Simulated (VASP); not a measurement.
# ScAg3 (Cmmm) in VASP: further runs

ScAg3 is run at these levels: PBEsol; tasks: single point.

Everything below comes from runs of VASP 6.6.1. Logs are shortened: lines on timing, memory, paths and dates and some standing lists are left out, and cuts for length are marked.

## Step 1: The cell of the first run

Symmetry: Cmmm, No. 65, orthorhombic system. Conventional cell: a = 3.431 Å, b = 4.773 Å, c = 9.352 Å, α = 90.00°, β = 90.00°, γ = 90.00°. Within 3.5 Å of Sc (site symmetry mmm) lie 8 Ag at 2.68 to 3.15 Å and 6 Sc at 2.94 to 3.43 Å. Ag (site symmetry mm2) has 4 Sc at 2.68 to 3.15 Å and 10 Ag at 2.94 to 3.54 Å within 3.6 Å. Ag (site symmetry mmm) has 14 Ag at 2.94 to 3.54 Å within 3.9 Å.

## Step 2: Single point, PBEsol (Al replaced by Sc, lengths x 1.053, strained)

INCAR

```
PREC = Accurate ; ENCUT = 520
EDIFF = 1E-6 ; ISMEAR = 0
SIGMA = 0.1 ; LREAL = F
LASPH = T ; NELM = 100
ALGO = Normal ; ISIF = 2
LWAVE = F ; LCHARG = F
GGA = PS ; NBANDS = 30
```

KPOINTS

```
Automatic mesh
0
Gamma
  16 16 6
```

POSCAR

```
ScAg3
1.0
    1.7156566915     -2.3866870338      0.0000000000
    1.7156566915      2.3866870338      0.0000000000
    0.0000000000      0.0000000000      9.3520310744
Sc Ag
1 3
Direct
    0.0000000000      0.0000000000      0.0000000000
    0.5000000000      0.5000000000      0.7794834025
    0.0000000000      0.0000000000      0.5000000000
    0.5000000000      0.5000000000      0.2205165975
```

Potentials or basis: VASP PAW PBE potentials, release 64 (Sc_sv, Ag).

On the command line:

```sh
cat potpaw_PBE.64/Sc_sv/POTCAR potpaw_PBE.64/Ag/POTCAR > POTCAR
mpirun -np 1 vasp_std > vasp.out
```

OUTCAR:

```text
PREC = Accurate
   ENCUT = 520
   EDIFF = 1E-6
   ISMEAR = 0
   LREAL = F
   LASPH = T
   NELM = 100
   ISIF = 2
   GGA = PS

 ion  position               nearest neighbor table
   1  0.000  0.000  0.000-   2 2.68   4 2.68   2 2.68   4 2.68   2 3.15   4 3.15   2 3.15   4 3.15

   2  0.500  0.500  0.779-   1 2.68   1 2.68   3 3.13   3 3.13   1 3.15   1 3.15   3 3.54   3 3.54

   3  0.000  0.000  0.500-   2 3.13   4 3.13   2 3.13   4 3.13   2 3.54   4 3.54   2 3.54   4 3.54

   4  0.500  0.500  0.221-   1 2.68   1 2.68   3 3.13   3 3.13   1 3.15   1 3.15   3 3.54   3 3.54

  LATTYP: Found a base centered orthorhombic cell.
 ALAT       =     3.4313133830
 B/A-ratio  =     1.3911215721
 C/A-ratio  =     2.7254960508

  Lattice vectors:

 A1 = (   1.7156566915,  -2.3866870338,   0.0000000000)
 A2 = (   1.7156566915,   2.3866870338,   0.0000000000)
 A3 = (   0.0000000000,   0.0000000000,   9.3520310744)

Analysis of symmetry for initial positions (statically):
=====================================================================
 Subroutine PRICEL returns:
 Original cell was already a primitive cell.

 Routine SETGRP: Setting up the symmetry group for a
 base centered orthorhombic supercell.

 Subroutine GETGRP returns: Found  8 space group operations
 (whereof  8 operations were pure point group operations)
 out of a pool of  8 trial point group operations.

The static configuration has the point symmetry D_2h.

Analysis of symmetry for dynamics (positions and initial velocities):
=====================================================================
 Subroutine PRICEL returns:
 Original cell was already a primitive cell.

 Routine SETGRP: Setting up the symmetry group for a
 base centered orthorhombic supercell.

 Subroutine GETGRP returns: Found  8 space group operations
 (whereof  8 operations were pure point group operations)
 out of a pool of  8 trial point group operations.

The dynamic configuration has the point symmetry D_2h.

 Subroutine INISYM returns: Found  8 space group operations
 (whereof  8 operations are pure point group operations),
 and found     1 'primitive' translations

----------------------------------------------------------------------------------------

                                     Primitive cell

  volume of cell :      76.5882

  direct lattice vectors                    reciprocal lattice vectors
     1.715656691 -2.386687034  0.000000000     0.291433597 -0.209495419  0.000000000
[... 90 lines left out ...]
   EDIFF  = 0.1E-05   stopping-criterion for ELM
   LREAL  =      F    real-space projection
   EDIFFG = 0.1E-04   stopping-criterion for IOM
   NSW    =      0    number of steps for IOM
   IBRION =     -1    ionic relax: 0-MD 1-quasi-New 2-CG
   NFREE  =      0    steps in history (QN), initial steepest desc. (CG)
   ISIF   =      2    stress and relaxation
   ISYM   =      2    0-nonsym 1-usesym 2-fastsym
   POTIM  = 0.5000    time-step for ionic-motion
   TEBEG  =    0.0;   TEEND  =   0.0 temperature during run
   PSTRESS=    0.0 pullay stress
   NELECT =      44.0000    total number of electrons
   NUPDOWN=      -1.0000    fix difference up-down
   EMIN   =  10.00;   EMAX   =-10.00  energy-range for DOS
   EFERMI =   0.00;   METHOD = LEGACY
   ISMEAR =     0;   SIGMA  =   0.10  broadening in eV -4-tet -1-fermi 0-gaus
   EFERMI_NEDOS =   21; number of points for ismear=-14 and -15
   IALGO  =     38    algorithm
   IMIX   =      4    mixing-type and parameters
     AMIX     =   0.40;   BMIX     =  1.00
     AMIX_MAG =   1.60;   BMIX_MAG =  1.00
  volume/ion in A,a.u.               =      19.15       129.21
  Fermi-wavevector in a.u.,A,eV,Ry     =   1.360938  2.571801 25.200075  1.852153
  Thomas-Fermi vector in A             =   2.487557
   LORBIT       =      0    0 simple, 1 ext, 2 COOP (PROOUT), +10 PAW based schemes
   GGA     = PS    functional components
   LHFCALC =     F    Hartree Fock is set to
   AEXX    =    0.0000 exact exchange contribution
   IVDW    =     0    specifies the selected vdW correction
   LEPSILON=     F    determine dielectric tensor
   LRPA    =     F    only Hartree local field effects (RPA)
 non-spin polarized calculation
 Gauss-broadening in eV      SIGMA  =   0.10
  energy-cutoff  :      520.00
  volume of cell :       76.59
 maximum number of plane-waves:      2102
 NGX is ok and might be reduce to    24
   NGX = 11   NGY = 11   NGZ = 35

 number of electron      43.9999997 magnetization

 Free energy of the ion-electron system (eV)
  ---------------------------------------------------
  ext. energy  EPLUGINS =         0.00000000
  ---------------------------------------------------
  free energy    TOTEN  =       -16.10355825 eV

  energy without entropy =      -16.08948020  energy(sigma->0) =      -16.09651922

 E-fermi :   6.6100     XC(G=0): -11.5382

 val. band max:        6.6067302286   @ k =  -0.3750   0.0625   0.5000
 cond. band min:       6.6123605034   @ k =   0.3125   0.2500   0.1667
 fundamental gap:      0.0056302748
 Fermi energy:         6.6099922481

 k-point     1 :       0.0000    0.0000    0.0000
  band No.  band energies     occupation
      1     -42.5973      2.00000
      2     -21.3774      2.00000
      3     -21.0800      2.00000
      4     -21.0097      2.00000
      5      -0.3627      2.00000
      6       0.5131      2.00000
[... 781 lines left out ...]
     29      11.3958      0.00000
     30      17.6998      0.00000

 [... further k-points ...]

------------------------ aborting loop because EDIFF is reached ----------------------------------------

  FORCE on cell =-STRESS in cart. coord.  units (eV):
  Direction    XX          YY          ZZ          XY          YZ          ZX
  --------------------------------------------------------------------------------------
  -------------------------------------------------------------------------------------
  Total        0.9005834     -1.8793811     -0.2010834     -0.0000000      0.0000000      0.0000000
  in kB       18.8396445    -39.3154860     -4.2065405     -0.0000000      0.0000000      0.0000000
  external PRESSURE =      -8.2274607 kB  Pullay stress =       0.0000000 kB

 VOLUME and BASIS-vectors are now :
 -----------------------------------------------------------------------------
  energy-cutoff  :      520.00
  volume of cell :       76.59
      direct lattice vectors                 reciprocal lattice vectors
     1.715656691 -2.386687034  0.000000000     0.291433597 -0.209495419  0.000000000
     1.715656691  2.386687034  0.000000000     0.291433597  0.209495419  0.000000000
     0.000000000  0.000000000  9.352031074     0.000000000  0.000000000  0.106928644

 POSITION                                       TOTAL-FORCE (eV/Angst)
 -----------------------------------------------------------------------------------
      0.00000      0.00000      0.00000         0.000000      0.000000      0.000000
      1.71566      0.00000      7.28975         0.000000      0.000000     -1.357773
      0.00000      0.00000      4.67602         0.000000      0.000000      0.000000
      1.71566      0.00000      2.06228         0.000000      0.000000      1.357773
 -----------------------------------------------------------------------------------
    total drift:                                0.000000     -0.000000      0.000000

  FREE ENERGIE OF THE ION-ELECTRON SYSTEM (eV)
  ---------------------------------------------------
  free  energy   TOTEN  =       -16.1035582473 eV

  energy  without entropy=      -16.0894801980  energy(sigma->0) =      -16.09651922
```

OSZICAR:

```text
N       E                     dE             d eps       ncg     rms          rms(c)
DAV:   1     0.390433796410E+03    0.39043E+03   -0.20697E+04 17528   0.152E+03
DAV:   2     0.662661138277E+01   -0.38381E+03   -0.36820E+03 17646   0.412E+02
DAV:   3    -0.176843021744E+02   -0.24311E+02   -0.21905E+02 23412   0.101E+02
DAV:   4    -0.184747276418E+02   -0.79043E+00   -0.78532E+00 24120   0.198E+01
DAV:   5    -0.184809523426E+02   -0.62247E-02   -0.62239E-02 21014   0.154E+00    0.125E+01
DAV:   6    -0.165484508624E+02    0.19325E+01   -0.98352E+00 21996   0.240E+01    0.631E+00
DAV:   7    -0.162022544577E+02    0.34620E+00   -0.21022E+00 26210   0.128E+01    0.285E+00
DAV:   8    -0.161180453554E+02    0.84209E-01   -0.39406E-01 27480   0.418E+00    0.161E+00
DAV:   9    -0.161048807344E+02    0.13165E-01   -0.42605E-02 26884   0.179E+00    0.435E-01
DAV:  10    -0.161037189591E+02    0.11618E-02   -0.63617E-03 24892   0.796E-01    0.659E-02
DAV:  11    -0.161035583528E+02    0.16061E-03   -0.90683E-04 28026   0.224E-01    0.187E-02
DAV:  12    -0.161035580307E+02    0.32216E-06   -0.37255E-05 22448   0.402E-02    0.559E-03
DAV:  13    -0.161035582473E+02   -0.21661E-06   -0.44509E-06 17882   0.114E-02
   1 F= -.16103558E+02 E0= -.16096519E+02  d E =-.140780E-01
```

Run time: 4 min. Hardware: 1 thread of Intel Xeon 6975P-C (Granite Rapids), shared host; peak memory 0.64 GiB.

What came out:

```
Free energy            : -16.1036 eV
Pressure               : -0.8 GPa
Largest force          : 1.358 eV/Å
Band gap on the k mesh : zero (bands 22 and 23 overlap by 2.90 eV)
```

Forces on the atoms (eV/Å):
```
Sc   0.000  0.000  0.000
Ag   0.000  0.000 -1.358
Ag   0.000  0.000  0.000
Ag   0.000  0.000  1.358
```

Stress tensor (GPa, compression positive):
```
 1.88  0.00  0.00
 0.00 -3.93  0.00
 0.00  0.00 -0.42
```

Caveat: the cell differs from its parent crystal (Al replaced by Sc, lengths x 1.053, strained); the stress differs along the axes, from -4 to 2 GPa; the PAW data sets were made with another functional, which shifts forces and pressure a little.

## Step 3: Single point, PBEsol (Al replaced by Sc, lengths x 1.053, strained)

INCAR

```
PREC     = Accurate       # precision mode
ENCUT    = 520            # plane-wave cutoff, eV
EDIFF    = 1E-6           # SCF threshold, eV
ISMEAR   = 0              # smearing method
SIGMA    = 0.1            # smearing width, eV
LREAL    = F              # projectors in reciprocal space
LASPH    = T              # aspherical terms in the spheres
NELM     = 100            # most SCF steps
ALGO     = Normal         # electronic algorithm
ISIF     = 2              # what is computed and relaxed
LWAVE    = F              # write WAVECAR
LCHARG   = F              # write CHGCAR
GGA      = PS             # functional
NBANDS   = 30             # bands
```

KPOINTS

```
Automatic mesh
0
Gamma
  6 6 2
```

POSCAR is that of step 2.

Potentials or basis: VASP PAW PBE potentials, release 64 (Sc_sv, Ag).

On the command line:

```sh
cat potpaw_PBE.64/Sc_sv/POTCAR potpaw_PBE.64/Ag/POTCAR > POTCAR
mpirun -np 1 vasp_std > vasp.out
```

Run time: 25 s. Hardware: 1 thread of Intel Xeon 6975P-C (Granite Rapids), shared host; peak memory 0.21 GiB.

The run converged. Its results:

| Quantity | Value |
| --- | --- |
| Free energy | -16.0999 eV |
| Pressure | -0.5 GPa |
| Largest force | 1.260 eV/Å |
| Band gap on the k mesh | zero (bands 22 and 23 overlap by 2.74 eV) |

Forces in eV/Å, atoms in the order of the input:
```
Sc   0.000  0.000  0.000
Ag   0.000  0.000 -1.260
Ag   0.000  0.000  0.000
Ag   0.000  0.000  1.260
```

Stress tensor (GPa, compression positive):
```
 2.96  0.00  0.00
 0.00 -2.74  0.00
 0.00  0.00 -1.64
```

Levels at points of the mesh, in eV from the Fermi level:
```
           k point  band 20  band 21  band 22  band 23  band 24  band 25
(0.00, 0.00, 0.00)    -3.41    -3.35    -3.28     0.30     0.50     0.64
(0.50, 0.00, 0.00)    -1.26    -0.77    -0.09     0.02     0.12     0.40
(0.50, 0.50, 0.00)    -1.01    -0.45     0.16     2.04     2.46     3.43
(0.00, 0.00, 0.50)    -3.31    -3.28    -2.08    -1.74     0.50     1.15
(0.50, 0.00, 0.50)    -1.53    -0.78     0.05     0.12     0.14     0.14
(0.50, 0.50, 0.50)    -1.03    -0.89     0.99     1.96     2.47     2.52
```

Caveat: the k points lie up to 0.38 Å⁻¹ apart, too coarse for converged energies and pressures of a metal; the cell differs from its parent crystal (Al replaced by Sc, lengths x 1.053, strained); the PAW data sets were made with another functional, which shifts forces and pressure a little.

The gap in the log of VASP goes by the Fermi energy; the results here count the filled bands.